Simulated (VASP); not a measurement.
# BiBrO (P4/nmm) in VASP: relaxation of shape and atoms at fixed volume with PBEsol

Aim: the relaxation of shape and atoms at fixed volume of BiBrO with PBEsol.

Program: VASP 6.6.1. These are calculated values, not measurements. Logs are shortened: lines on timing, memory, paths and dates and some standing lists are left out, and cuts for length are marked.

## 1. The cell of the first run

Symmetry: P4/nmm, No. 129, tetragonal system. Conventional cell: a = 3.862 Å, b = 3.862 Å, c = 7.961 Å, α = 90.00°, β = 90.00°, γ = 90.00°. Within 3.2 Å of Bi (site symmetry 4mm) lie 4 O at 2.29 Å and 4 Br at 3.12 Å. Within 4.1 Å of Br (site symmetry 4mm) lie 6 Bi at 3.12 to 3.99 Å and 4 O at 3.36 Å and 8 Br at 3.68 to 3.86 Å. O (site symmetry -4m2) has 4 Bi at 2.29 Å and 4 O at 2.73 Å within 3.0 Å.

## 2. Relaxation of shape and atoms at fixed volume, PBEsol (19.79 Å³/atom)

Input file INCAR:

```
PREC = Accurate
ENCUT = 600
EDIFF = 1E-7
ISMEAR = 0
SIGMA = 0.02
LREAL = False
LASPH = True
NELM = 100
ALGO = Normal
ISIF = 4
LWAVE = False
LCHARG = False
GGA = PS
IBRION = 2
NSW = 50
EDIFFG = -0.01
```

Input file KPOINTS:

```
Automatic mesh
0
Gamma
  8 8 4
```

Input file POSCAR:

```
BiBrO
1.0
    3.8623453655      0.0000000000      0.0000000000
    0.0000000000      3.8623453655      0.0000000000
    0.0000000000      0.0000000000      7.9611410454
Bi Br O
2 2 2
Direct
    0.0000000000      0.5000000000      0.1556887285
    0.5000000000      0.0000000000      0.8443112715
    0.0000000000      0.5000000000      0.6551259791
    0.5000000000      0.0000000000      0.3448740209
    0.0000000000      0.0000000000      0.0000000000
    0.5000000000      0.5000000000      0.0000000000
```

Potentials or basis: VASP PAW PBE potentials, release 64 (Bi_d, Br, O).

Launch:

```console
$ cat potpaw_PBE.64/Bi_d/POTCAR potpaw_PBE.64/Br/POTCAR potpaw_PBE.64/O/POTCAR > POTCAR
$ mpirun -np 1 vasp_std > vasp.out
```

OUTCAR:

```text
PREC = Accurate
   ENCUT = 600
   EDIFF = 1E-7
   ISMEAR = 0
   LREAL = False
   LASPH = True
   NELM = 100
   ISIF = 4
   GGA = PS
   IBRION = 2
   NSW = 50
   EDIFFG = -0.01

 ion  position               nearest neighbor table
   1  0.000  0.500  0.156-   5 2.29   6 2.29   5 2.29   6 2.29   4 3.12   4 3.12   4 3.12   4 3.12
                             2 3.69   2 3.69   2 3.69   2 3.69
   2  0.500  0.000  0.844-   5 2.29   6 2.29   6 2.29   5 2.29   3 3.12   3 3.12   3 3.12   3 3.12
                             1 3.69   1 3.69   1 3.69   1 3.69
   3  0.000  0.500  0.655-   2 3.12   2 3.12   2 3.12   2 3.12
   4  0.500  0.000  0.345-   1 3.12   1 3.12   1 3.12   1 3.12
   5  0.000  0.000  0.000-   1 2.29   2 2.29   1 2.29   2 2.29
   6  0.500  0.500  0.000-   1 2.29   2 2.29   2 2.29   1 2.29

  LATTYP: Found a simple tetragonal cell.
 ALAT       =     3.8623453655
 C/A-ratio  =     2.0612193608

  Lattice vectors:

 A1 = (   3.8623453655,   0.0000000000,   0.0000000000)
 A2 = (   0.0000000000,   3.8623453655,   0.0000000000)
 A3 = (   0.0000000000,   0.0000000000,   7.9611410454)

Analysis of symmetry for initial positions (statically):
=====================================================================
 Subroutine PRICEL returns:
 Original cell was already a primitive cell.

 Routine SETGRP: Setting up the symmetry group for a
 simple tetragonal supercell.

 Subroutine GETGRP returns: Found 16 space group operations
 (whereof  8 operations were pure point group operations)
 out of a pool of 16 trial point group operations.

The static configuration has the point symmetry D_2d.
 The point group associated with its full space group is D_4h.

Analysis of symmetry for dynamics (positions and initial velocities):
=====================================================================
 Subroutine PRICEL returns:
 Original cell was already a primitive cell.

 Routine SETGRP: Setting up the symmetry group for a
 simple tetragonal supercell.

 Subroutine GETGRP returns: Found 16 space group operations
 (whereof  8 operations were pure point group operations)
 out of a pool of 16 trial point group operations.

The dynamic configuration has the point symmetry D_2d.
 The point group associated with its full space group is D_4h.

 Subroutine INISYM returns: Found 16 space group operations
 (whereof  8 operations are pure point group operations),
 and found     1 'primitive' translations

----------------------------------------------------------------------------------------

                                     Primitive cell

  volume of cell :     118.7620

  direct lattice vectors                    reciprocal lattice vectors
     3.862345365  0.000000000  0.000000000     0.258910042  0.000000000  0.000000000
     0.000000000  3.862345365  0.000000000     0.000000000  0.258910042  0.000000000
     0.000000000  0.000000000  7.961141045     0.000000000  0.000000000  0.125610135

  length of vectors
     3.862345365  3.862345365  7.961141045     0.258910042  0.258910042  0.125610135

  position of ions in fractional coordinates (direct lattice)
     0.000000000  0.500000000  0.155688729
     0.500000000  0.000000000  0.844311271
     0.000000000  0.500000000  0.655125979
     0.500000000  0.000000000  0.344874021
     0.000000000  0.000000000  0.000000000
     0.500000000  0.500000000  0.000000000

  ion indices of the primitive-cell ions
   primitive index   ion index
                 1           1
                 2           2
                 3           3
                 4           4
                 5           5
                 6           6

----------------------------------------------------------------------------------------

 KPOINTS: Automatic mesh

Automatic generation of k-mesh.
 Grid dimensions read from file:
 generate k-points for:    8    8    4

 Generating k-lattice:

  Cartesian coordinates                     Fractional coordinates (reciprocal lattice)
     0.032363755  0.000000000  0.000000000     0.125000000  0.000000000  0.000000000
     0.000000000  0.032363755  0.000000000     0.000000000  0.125000000  0.000000000
     0.000000000  0.000000000  0.031402534     0.000000000  0.000000000  0.250000000

  Length of vectors
     0.032363755  0.032363755  0.031402534

  Shift w.r.t. Gamma in fractional coordinates (k-lattice)
     0.000000000  0.000000000  0.000000000

 Subroutine IBZKPT returns following result:
 ===========================================

 Found     45 irreducible k-points:

 Following reciprocal coordinates:
            Coordinates               Weight
  0.000000  0.000000  0.000000      1.000000
  0.125000  0.000000  0.000000      4.000000
  0.250000  0.000000  0.000000      4.000000
  0.375000  0.000000  0.000000      4.000000
  0.500000  0.000000  0.000000      2.000000
  0.125000  0.125000  0.000000      4.000000
[... 16 lines left out ...]
  0.375000  0.125000  0.250000     16.000000
  0.500000  0.125000  0.250000      8.000000
 [... further k-points ...]
   k-points           NKPTS =     45   k-points in BZ     NKDIM =     45   number of bands    NBANDS=     33
   number of dos      NEDOS =    301   number of ions     NIONS =      6
   total plane-waves  NPLWV =  65536
   dimension x,y,z NGX =    32 NGY =   32 NGZ =   64
   dimension x,y,z NGXF=    64 NGYF=   64 NGZF=  128
   ions per type =               2   2   2
   NGX,Y,Z   is equivalent  to a cutoff of  13.77, 13.77, 13.36 a.u.
   NGXF,Y,Z  is equivalent  to a cutoff of  27.55, 27.55, 26.73 a.u.
 SYSTEM =  unknown system
   PREC   = accura    normal or accurate (medium, high low for compatibility)
   ISTART =      0    job   : 0-new  1-cont  2-samecut
   ICHARG =      2    charge: 1-file 2-atom 10-const
   ISPIN  =      1    spin polarized calculation?
   LNONCOLLINEAR =      F non collinear calculations
   LSORBIT =      F    spin-orbit coupling
   LASPH  =      T    aspherical Exc in radial PAW
   ENCUT  =  600.0 eV  44.10 Ry    6.64 a.u.   7.71  7.71 15.90*2*pi/ulx,y,z
   NELM   =    100;   NELMIN=  2; NELMDL= -5     # of ELM steps
   EDIFF  = 0.1E-06   stopping-criterion for ELM
   LREAL  =      F    real-space projection
   EDIFFG = -.1E-01   stopping-criterion for IOM
   NSW    =     50    number of steps for IOM
   IBRION =      2    ionic relax: 0-MD 1-quasi-New 2-CG
   NFREE  =      1    steps in history (QN), initial steepest desc. (CG)
   ISIF   =      4    stress and relaxation
   ISYM   =      2    0-nonsym 1-usesym 2-fastsym
   POTIM  = 0.5000    time-step for ionic-motion
   TEBEG  =    0.0;   TEEND  =   0.0 temperature during run
   PSTRESS=    0.0 pullay stress
   NELECT =      56.0000    total number of electrons
   NUPDOWN=      -1.0000    fix difference up-down
   EMIN   =  10.00;   EMAX   =-10.00  energy-range for DOS
   EFERMI =   0.00;   METHOD = LEGACY
   ISMEAR =     0;   SIGMA  =   0.02  broadening in eV -4-tet -1-fermi 0-gaus
   EFERMI_NEDOS =   21; number of points for ismear=-14 and -15
   IALGO  =     38    algorithm
   IMIX   =      4    mixing-type and parameters
     AMIX     =   0.40;   BMIX     =  1.00
     AMIX_MAG =   1.60;   BMIX_MAG =  1.00
  volume/ion in A,a.u.               =      19.79       133.57
  Fermi-wavevector in a.u.,A,eV,Ry     =   1.274222  2.407930 22.090976  1.623641
  Thomas-Fermi vector in A             =   2.407002
   LORBIT       =      0    0 simple, 1 ext, 2 COOP (PROOUT), +10 PAW based schemes
   GGA     = PS    functional components
   LHFCALC =     F    Hartree Fock is set to
   AEXX    =    0.0000 exact exchange contribution
   IVDW    =     0    specifies the selected vdW correction
   LEPSILON=     F    determine dielectric tensor
   LRPA    =     F    only Hartree local field effects (RPA)
 conjugate gradient relaxation of ions
 non-spin polarized calculation
 Gauss-broadening in eV      SIGMA  =   0.02
  energy-cutoff  :      600.00
  volume of cell :      118.76
 maximum number of plane-waves:      4016
 NGX is ok and might be reduce to    32
   NGX = 15   NGY = 15   NGZ = 31

--------------------------------------- Ionic step        1  -------------------------------------------

 number of electron      55.9999996 magnetization

 Free energy of the ion-electron system (eV)
  ---------------------------------------------------
  ext. energy  EPLUGINS =         0.00000000
  ---------------------------------------------------
  free energy    TOTEN  =       -29.73548009 eV

  energy without entropy =      -29.73548009  energy(sigma->0) =      -29.73548009

------------------------ aborting loop because EDIFF is reached ----------------------------------------

  FORCE on cell =-STRESS in cart. coord.  units (eV):
  Direction    XX          YY          ZZ          XY          YZ          ZX
  --------------------------------------------------------------------------------------
  -------------------------------------------------------------------------------------
  Total        3.1308143      3.1308143      2.5281584      0.0000000      0.0000000      0.0000000
  in kB       42.2367372     42.2367372     34.1065136      0.0000000      0.0000000      0.0000000
  external PRESSURE =      39.5266626 kB  Pullay stress =       0.0000000 kB

 VOLUME and BASIS-vectors are now :
 -----------------------------------------------------------------------------
  energy-cutoff  :      600.00
  volume of cell :      118.76
      direct lattice vectors                 reciprocal lattice vectors
     3.862345365  0.000000000  0.000000000     0.258910042  0.000000000  0.000000000
     0.000000000  3.862345365  0.000000000     0.000000000  0.258910042  0.000000000
     0.000000000  0.000000000  7.961141045     0.000000000  0.000000000  0.125610135
[... 241 lines left out ...]
 POSITION                                       TOTAL-FORCE (eV/Angst)
 -----------------------------------------------------------------------------------
      0.00000      1.95341      1.24927         0.000000      0.000000      0.000840
      1.95341      0.00000      6.53162         0.000000     -0.000000     -0.000840
      0.00000      1.95341      5.04607         0.000000     -0.000000     -0.025077
      1.95341      3.90683      2.73483         0.000000      0.000000      0.025077
      0.00000      0.00000      0.00000         0.000000      0.000000      0.000000
      1.95341      1.95341     -0.00000         0.000000     -0.000000      0.000000
 -----------------------------------------------------------------------------------
    total drift:                                0.000000      0.000000     -0.000000

  FREE ENERGIE OF THE ION-ELECTRON SYSTEM (eV)
  ---------------------------------------------------
  free  energy   TOTEN  =       -29.7657696459 eV

  energy  without entropy=      -29.7657696459  energy(sigma->0) =      -29.76576965

--------------------------------------- Ionic step        8  -------------------------------------------

 number of electron      55.9999984 magnetization

 Free energy of the ion-electron system (eV)
  ---------------------------------------------------
  ext. energy  EPLUGINS =         0.00000000
  ---------------------------------------------------
  free energy    TOTEN  =       -29.76596014 eV

  energy without entropy =      -29.76596014  energy(sigma->0) =      -29.76596014

 E-fermi :   4.8026     XC(G=0): -10.4973

 val. band max:        4.6696948680   @ k =   0.3750   0.0000   0.5000
 cond. band min:       6.7232668548   @ k =   0.0000   0.0000   0.5000
 fundamental gap:      2.0535719868
 Fermi energy:         4.8025865126

 k-point     1 :       0.0000    0.0000    0.0000
  band No.  band energies     occupation
      1     -17.4807      2.00000
      2     -17.2829      2.00000
      3     -17.2829      2.00000
      4     -17.2742      2.00000
      5     -17.2685      2.00000
      6     -17.2397      2.00000
[... 853 lines left out ...]
     32       9.5401      0.00000
     33      10.4509      0.00000

 [... further k-points ...]

------------------------ aborting loop because EDIFF is reached ----------------------------------------

  FORCE on cell =-STRESS in cart. coord.  units (eV):
  Direction    XX          YY          ZZ          XY          YZ          ZX
  --------------------------------------------------------------------------------------
  -------------------------------------------------------------------------------------
  Total        1.2015893      1.2015893      1.2131628      0.0000000      0.0000000      0.0000000
  in kB       16.2102280     16.2102280     16.3663621      0.0000000      0.0000000      0.0000000
  external PRESSURE =      16.2622727 kB  Pullay stress =       0.0000000 kB

 VOLUME and BASIS-vectors are now :
 -----------------------------------------------------------------------------
  energy-cutoff  :      600.00
  volume of cell :      118.76
      direct lattice vectors                 reciprocal lattice vectors
     3.904159141  0.000000000  0.000000000     0.256137100  0.000000000  0.000000000
     0.000000000  3.904159141 -0.000000000     0.000000000  0.256137100 -0.000000000
     0.000000000  0.000000000  7.791525649     0.000000000  0.000000000  0.128344569

 POSITION                                       TOTAL-FORCE (eV/Angst)
 -----------------------------------------------------------------------------------
      3.90416      1.95208      1.25060         0.000000      0.000000      0.008949
      1.95208      0.00000      6.54093        -0.000000     -0.000000     -0.008949
      0.00000      1.95208      5.04804         0.000000      0.000000      0.001440
      1.95208      0.00000      2.74348         0.000000     -0.000000     -0.001440
      0.00000      0.00000      0.00000         0.000000      0.000000      0.000000
      1.95208      1.95208     -0.00000         0.000000     -0.000000      0.000000
 -----------------------------------------------------------------------------------
    total drift:                                0.000000     -0.000000     -0.000000

  FREE ENERGIE OF THE ION-ELECTRON SYSTEM (eV)
  ---------------------------------------------------
  free  energy   TOTEN  =       -29.7659601448 eV

  energy  without entropy=      -29.7659601448  energy(sigma->0) =      -29.76596014

 reached required accuracy - stopping structural energy minimisation
```

It took 28 min on 1 thread of Intel Xeon 8259CL, shared host; peak memory 0.39 GiB.

What came out:

| Property | Result |
| --- | --- |
| Free energy | -29.7660 eV |
| Energy gained by relaxing | 5.1 meV/atom |
| Ionic steps | 8 |
| Pressure after relaxing | 1.6 GPa |
| Largest force after relaxing | 0.009 eV/Å |
| Band gap on the k mesh | 2.05 eV (least direct gap 2.29 eV) |

Forces in eV/Å, atoms in the order of the input:
```
Bi   0.000  0.000  0.009
Bi   0.000  0.000 -0.009
Br   0.000  0.000  0.001
Br   0.000  0.000 -0.001
O    0.000  0.000  0.000
O    0.000  0.000  0.000
```

The path:
| step | energy change (eV) | largest force (eV/Å) | pressure (GPa) | volume (Å³) |
| --- | --- | --- | --- | --- |
| 1 | 0.0000 | 0.4231 | 3.95 | 118.76 |
| 2 | -0.0142 | 0.1667 | 3.12 | 118.76 |
| 3 | -0.0162 | 0.1804 | 2.67 | 118.76 |
| 4 | -0.0240 | 0.1343 | 2.30 | 118.76 |
| 5 | -0.0297 | 0.0388 | 1.57 | 118.76 |
| 6 | -0.0298 | 0.0477 | 1.63 | 118.76 |
| 7 | -0.0303 | 0.0251 | 1.63 | 118.76 |
| 8 | -0.0305 | 0.0089 | 1.63 | 118.76 |

Final structure:
```
CELL_PARAMETERS angstrom
3.90416 0.00000 0.00000
0.00000 3.90416 0.00000
0.00000 0.00000 7.79153
ATOMIC_POSITIONS crystal
Bi 0.00000 0.50000 0.16051
Bi 0.50000 0.00000 0.83949
Br 0.00000 0.50000 0.64789
Br 0.50000 0.00000 0.35211
O 0.00000 0.00000 0.00000
O 0.50000 0.50000 0.00000
```

Levels at points of the mesh, in eV from the valence-band top:
```
           k point  band 24  band 25  band 26  band 27  band 28  band 29  band 30  band 31  band 32  band 33
(0.00, 0.00, 0.00)    -1.35    -1.22    -0.93    -0.93    -0.81     2.41     3.37     4.98     4.98     6.43
(0.50, 0.00, 0.00)    -1.14    -0.77    -0.77    -0.15    -0.15     4.27     4.27     4.74     4.74     5.43
(0.50, 0.50, 0.00)    -1.14    -0.99    -0.99    -0.86    -0.86     3.34     3.34     5.09     5.09     6.46
(0.00, 0.00, 0.50)    -1.46    -0.88    -0.59    -0.59    -0.23     2.05     2.47     4.79     4.79     6.70
(0.50, 0.00, 0.50)    -0.93    -0.79    -0.79    -0.10    -0.10     4.06     4.06     4.81     4.81     5.22
(0.50, 0.50, 0.50)    -2.13    -1.39    -1.39    -0.99    -0.99     4.17     4.17     5.38     5.38     5.76
```

Caveat: the PAW data sets were made with another functional, which shifts forces and pressure a little; spin-orbit coupling is left out, which moves the levels of the heavy elements. A k mesh can miss the band edges.
